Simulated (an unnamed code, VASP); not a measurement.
# LaTe (Fm-3m): VASP beside the unnamed code, part 2 of 2

One calculation is typed for both programs; each brings its own data sets. How far apart do they land? The cell is taken from a series of runs on this material, whose earlier steps may have relaxed, scaled, displaced or heated it; both programs get it as it stands.

VASP 6.6.1 and the unnamed code.

So far: The starting structure; VASP: relaxation of cell and atoms, r2SCAN.

### Step 3. The unnamed code: relaxation of cell and atoms, r2SCAN

Level of this step: the unnamed code beside VASP: Kohn-Sham DFT, plane waves, r2SCAN (unnamed code).

The unnamed code runs on its PAW soft_1 files.

The same cell, functional, mesh and smearing now go to the unnamed code.

The input, input.yaml:

```yaml
crystal:
  lattice:
    - [0.0, 3.2471307, 3.2471307]
    - [3.2471307, 0.0, 3.2471307]
    - [3.2471307, 3.2471307, 0.0]
  atoms:
    - { symbol: La, position: [0.0, 0.0, 0.0] }
    - { symbol: Te, position: [0.5, 0.5, 0.5] }
basis:
  ecutwfc: 500
  xc_grid: 2
hamiltonian:
  xc: r2scan
  pseudopotentials: { kind: paw, paw: { folder: soft_1 } }
kpoints:
  mp_grid: { grid: [10, 10, 10] }
scf:
  occupations: { method: fermi_dirac, width: 0.05 }
  max_iter: 150
output:
  forces: true
  stress: true
relax:
  f_tol: 0.01
  max_steps: 60
  cell: {}
checkpoint:
  write: "../r2scan.run"
  compress: false
  write_wavefunctions: false
  write_every: 100000
```

Run with:

```
> dft run input.yaml --threads 4 --pin off --max-ram 6594MiB --backend cpu --events-out ev --progress --plain --runs-dir out
```

Numbers of over 12 decimals in the logs are rounded to 6 here.

The program printed:

```text
Engine: dft, aarch64-unknown-linux-gnu
Pseudopotentials: kind: paw
Pseudopotential: La, paw, valence charge 11, recommended cutoff 500 eV (meta_gga), soft_1/La.paw
Pseudopotential: Te, paw, valence charge 16, recommended cutoff 500 eV (meta_gga), soft_1/Te.paw
Functional definition: r2SCAN
  parameter k0 = 0.174
  parameter k1 = 0.065
  parameter a1 = 4.9479
  exchange = r2scan_x(k0 = k0, k1 = k1, a1 = a1)
  correlation = r2scan_c
Crystal: 2 atoms, lattice volume = 68.475 Å³
Basis set: ecut = 500 eV, 1807 PW (Γ), exchange–correlation on 72×72×72 points (8 copies of the dense FFT grid, shifted against one another)
Bands: 18, of which v1, the nominal top of the filled ones, is band 14 counted from 1 (13 counted from 0)
Symmetry: 48 space group operations
Space group: Fm-3m (ITA 225), of the structure as read, at distance tolerance 4.1e-5 Å
k-points: 47 of 1000
Non-local potential: La, projectors of the file, l = 0: 3, l = 1: 2, l = 2: 2, l = 3: 3
Non-local potential: Te, projectors of the file, l = 0: 2, l = 1: 2, l = 2: 2, l = 3: 1
PAW form: soft (Blöchl's): semilocal exchange-correlation on the pseudo side does not see the compensation charge
PAW frozen core: La, regenerated for the run's functional (the file was generated under x = pbe(κ = 0.804, μ = 0.219515), c = pbe(β = 0.066725))
PAW frozen core: Te, regenerated for the run's functional (the file was generated under x = pbe(κ = 0.804, μ = 0.219515), c = pbe(β = 0.066725))
PAW one-centre angular grid: La, 974 points (default); XC on 160 Gauss nodes
PAW one-centre angular grid: Te, 590 points (default); XC on 160 Gauss nodes
Initial density: superposition of atomic densities (chi_scale 0.1, normalization cell, long waves kept (reshape's long-wave potential 0.00 eV rms))
Initial wavefunctions: pseudopotential atomic-orbital guess
Functional: x = r2scan, c = r2scan; τ floored in thin density (d = 2e-4 eV/Å³)
SCF iter   1: F=—  HF=-13263.679242 eV  |F-HF|=—  |Δ(HF+E_count)|=         —  Δρ=3.06e-2  dr2=1.37e0  dr2_τ=1.22e-2  ethr=3.10e-3  ⟨swp⟩=5.9  Hψ=3846  notcnv=0
preconditioner: auto → Kerker (q_TF=auto, 2.336 Å⁻¹)  [metal: Δε(μ)=0.028 eV  Ē_g=5.651 eV  σ=0.050 eV  W_gap=0.14  n_scr=14 (ndim 8)  ℏωp=13.5 eV  f_vac=0.000  D(μ)=1.92/eV (n_scr^D=14)]
SCF iter   2: F=—  HF=-13263.454692 eV  |F-HF|=—  |Δ(HF+E_count)|=   2.25e-1  Δρ=1.64e-2  dr2=2.68e-1  dr2_τ=2.72e-3  ethr=3.10e-3  ⟨swp⟩=4.0  Hψ=2194  notcnv=0
SCF iter   3: F=—  HF=-13263.443785 eV  |F-HF|=—  |Δ(HF+E_count)|=   1.09e-2  Δρ=4.86e-3  dr2=1.85e-2  dr2_τ=9.51e-4  ethr=9.94e-4  ⟨swp⟩=2.7  Hψ=1278  notcnv=0
SCF iter   4: F=—  HF=-13263.448334 eV  |F-HF|=—  |Δ(HF+E_count)|=   4.55e-3  Δρ=1.29e-3  dr2=1.95e-3  dr2_τ=1.66e-5  ethr=6.86e-5  ⟨swp⟩=2.6  Hψ=1509  notcnv=0
SCF iter   5: F=—  HF=-13263.449315 eV  |F-HF|=—  |Δ(HF+E_count)|=   9.81e-4  Δρ=5.62e-4  dr2=4.50e-4  dr2_τ=6.77e-6  ethr=7.21e-6  ⟨swp⟩=3.0  Hψ=1507  notcnv=0
SCF iter   6: F=—  HF=-13263.449438 eV  |F-HF|=—  |Δ(HF+E_count)|=   1.23e-4  Δρ=1.80e-4  dr2=1.96e-5  dr2_τ=2.55e-7  ethr=1.67e-6  ⟨swp⟩=2.8  Hψ=1491  notcnv=0
SCF iter   7: F=—  HF=-13263.449473 eV  |F-HF|=—  |Δ(HF+E_count)|=   3.55e-5  Δρ=4.32e-5  dr2=1.46e-6  dr2_τ=3.71e-8  ethr=7.25e-8  ⟨swp⟩=2.1  Hψ=1275  notcnv=0
SCF iter   8: F=—  HF=-13263.449476 eV  |F-HF|=—  |Δ(HF+E_count)|=   2.72e-6  Δρ=1.44e-5  dr2=1.73e-7  dr2_τ=4.33e-9  ethr=5.41e-9  ⟨swp⟩=2.9  Hψ=1658  notcnv=0
SCF iter   9: F=-13263.449476 eV  HF=-13263.449476 eV  |F-HF|=5.48e-9  |Δ(HF+E_count)|=   1.37e-7  Δρ=2.07e-6  dr2=2.19e-9  dr2_τ=5.51e-11  ethr=3.70e-10  ⟨swp⟩=5.0  Hψ=2933  notcnv=0
SCF 1 converged in 9 iterations: F = -13263.449476 eV  dr2 = 2.19e-9
  greatest PAW one-centre occupation: 0.997 electrons in one spin orbital (limit 2), on the Te atom at site 1 (counted from 0), in its partial waves of l = 2
relax step   1: F+E_penalty+E_count = -13263.44947621 eV  Δ(F+E_penalty+E_count) = +0.000e0 eV  max|allowed force component| = 1.782e-29 eV/Å  Δτ_max = 0.0000 Å  P = +0.037 GPa  Ω = 68.475 Å³  (9 SCF iters, dr2 threshold 1.00e-7 eV, accepted)
Initial density: handed on by an earlier stage of this run
Initial wavefunctions: pseudopotential atomic-orbital guess (no wavefunctions were taken with the density)
iter 1 solved again at ethr=5.92e-7 eV; its pass at ethr=3.10e-3 eV (dr2=1.60e-4 eV) is discarded
SCF iter   1: F=—  HF=-13263.449475 eV  |F-HF|=—  |Δ(HF+E_count)|=         —  Δρ=2.57e-6  dr2=2.67e-9  dr2_τ=2.12e-10  ethr=5.92e-7  ⟨swp⟩=3.0  Hψ=6694  notcnv=0
eigensolver tolerance schedule: the retry pair's looser diagonalisation over-reported the residual by 59989.90 of it (diagonalisation noise at an unbounded share of the residual, at the tolerance the schedule requests for it); recorded, not acted on — ethr = c·dr2/N_el stays at c = 1.0e-1
preconditioner: auto → Kerker (q_TF=auto, 2.336 Å⁻¹)  [metal: Δε(μ)=0.074 eV  Ē_g=6.611 eV  σ=0.050 eV  W_gap=0.33  n_scr=14 (ndim 8)  ℏωp=13.5 eV  f_vac=0.000  D(μ)=1.57/eV (n_scr^D=14)]
SCF iter   2: F=—  HF=-13263.449476 eV  |F-HF|=—  |Δ(HF+E_count)|=   7.75e-7  Δρ=1.76e-6  dr2=1.66e-9  dr2_τ=1.55e-10  ethr=9.88e-12  ⟨swp⟩=4.0  Hψ=2638  notcnv=0
SCF iter   3: F=—  HF=-13263.449476 eV  |F-HF|=—  |Δ(HF+E_count)|=  9.42e-10  Δρ=1.24e-6  dr2=8.38e-10  dr2_τ=1.60e-11  ethr=6.14e-12  ⟨swp⟩=2.7  Hψ=1495  notcnv=0
SCF iter   4: F=—  HF=-13263.449476 eV  |F-HF|=—  |Δ(HF+E_count)|=   2.09e-9  Δρ=4.47e-7  dr2=1.13e-10  dr2_τ=1.26e-11  ethr=3.10e-12  ⟨swp⟩=2.0  Hψ=1506  notcnv=0
SCF iter   5: F=-13263.449476 eV  HF=-13263.449476 eV  |F-HF|=2.00e-11  |Δ(HF+E_count)|=  3.64e-12  Δρ=1.94e-7  dr2=1.76e-11  dr2_τ=7.65e-13  ethr=1.00e-12  ⟨swp⟩=5.0  Hψ=4387  notcnv=0
SCF 2 converged in 5 iterations: F = -13263.449476 eV  dr2 = 1.76e-11
relax step   2: F+E_penalty+E_count = -13263.44947621 eV  Δ(F+E_penalty+E_count) = -1.479e-9 eV  max|allowed force component| = 2.038e-29 eV/Å  Δτ_max = 0.0000 Å  P = +0.037 GPa  Ω = 68.475 Å³  stress off target by 3.68e-2 GPa  SCF on the basis re-selected at this cell (its energy is not comparable with the rows above)  (5 SCF iters)
basis re-selected at this cell: Δ(F+E_penalty+E_count) = -1.479e-9 eV, ΔP = -0.000 GPa vs the last step (what re-selecting the basis moved, of the pressure what is left beyond the Pulay correction that the steps carried, after the strain that the cell walked since its last selection, with what the two solves' SCF thresholds leave and, on support functions, any second-order correction that the steps lacked; it is no m [...]
SCF converged after 5 iterations
Free energy (F): -13263.449476 eV
Harris-Foulkes:  -13263.449476 eV  (|F-HF|=2.00e-11)
Internal energy: -13263.436612 eV  (E = F + TS)
E sigma→0 (E₀):  -13263.443044 eV
Entropy (-TS):   -0.012865 eV (-6.432 meV/atom)
Fermi energy:    11.392486 eV
--- Per-component energies (eV) ---
  E_band       = -306.750740
  E_kinetic    = 357.524299
  E_local      = -2016.336805  (includes V_loc(G=0)·N_el)
  E_nonlocal   = 154.564295
  E_hartree    = 968.089364
  E_xc         = -247.740463
  E_vxc        = -264.771005  (∫ρ·V_xc dr)
  E_paw        = -10138.347118  (= ΣΔE_a)
  E_vpaw       = -487.951508  (= ΣTr[D̂ρ^β])
  E_aug_tail   = 0.000017  (compensation charges beyond the density's cutoff)
  E_vtau       = 14.041105  (kinetic-family band-sum trace: ∫τ·v_τ [+ j·A + Jᵃ·Aᵃ] dr)
  E_ewald      = -2341.543297
  E_core_change = 0.353097  (= ΣΔE_core)
  E_smearing   = -0.012865  (= −TS)
  E_closure    = 0.000000  (closes the sum)
  Σ components = -13263.449476   (vs F -13263.449476, Δ=0.00e0)
--- Forces (eV/Å), atoms counted from 1 ---
  atom   1  La    -0.00000000     0.00000000    -0.00000000
  atom   2  Te     0.00000000     0.00000000     0.00000000
  max |Σ_I F_I| component: 3.71e-29 eV/Å
--- Stress (GPa, compression-positive) ---
        0.036793      -0.000000       0.000000
        0.000000       0.036793      -0.000000
       -0.000000      -0.000000       0.036793
  P = ⅓ Tr σ = 0.0368 GPa (0.368 kbar)
--- Relaxed structure (1 steps of the walk, 1 accepted, 1 SCFs on fresh bases) ---
  F+E_penalty+E_count = -13263.44947621 eV   max|allowed force component| = 2.038e-29 eV/Å   (the final SCF, on the basis selected at the relaxed cell)
  cell:  # Å, volume = 68.4746 Å³
    - [0.0, 3.2471307, 3.2471307]
    - [3.2471307, 0.0, 3.2471307]
    - [3.2471307, 3.2471307, 0.0]
  atoms:
    - { symbol: La, position: [0.0, 0.0, 0.0] }
    - { symbol: Te, position: [0.5, 0.5, 0.5] }
```

Run time: 4.1 s. Hardware: 4 threads of Arm Neoverse V2, shared host; peak memory 0.52 GiB.

### Step 4. Differences

Known differences besides the potentials themselves: VASP keeps PBE cores, the unnamed code makes them for the functional; the data sets hold 27 valence electrons in the unnamed code (on its PAW soft_1 files) and 17 in VASP; the cutoff is 500 eV in the unnamed code and 600 eV in VASP; the unnamed code adds a Pulay correction to the stress that steers its cell, VASP none. Total energies have different zeros and are not compared.

The two programs side by side:

| quantity | unnamed code | VASP | difference |
| --- | --- | --- | --- |
| volume (Å³) | 68.47 | 68.34 | +0.19 % |
| edge a after relaxation, in the typed setting (Å) | 4.592 | 4.589 | +0.06 % |

### Step 5. Summary of results

```yaml
difference_in_volume_relaxation_of_cell_and_atoms_r2scan: 0.19 %
```

In words: The difference in volume is 0.19 % (relaxation of cell and atoms, r2SCAN), within the 1.2 % picked in this series as the mark of a large difference, as far as the stopping tolerances let one tell. The data sets hold unlike numbers of valence electrons (27 in the unnamed code and 17 in VASP), so part of the differences may come from the potentials. How closely two codes agree says nothing of how well the functional describes the real material.

[Lines on the potential files, build, host, timing and source positions are cut from VASP's logs without a mark.]

[Logs are printed without paths, hosts, clocks, repeated set-up lines and the standing remarks that a program may print on its own settings, such as how far it seeks lower states.]

[Hosts, paths, dates, database ids (printed as entryN), source tags and the programs' standing remarks are cut or masked in the printed files.]

[VASP runs that did not converge can be left out without a line of their own.]
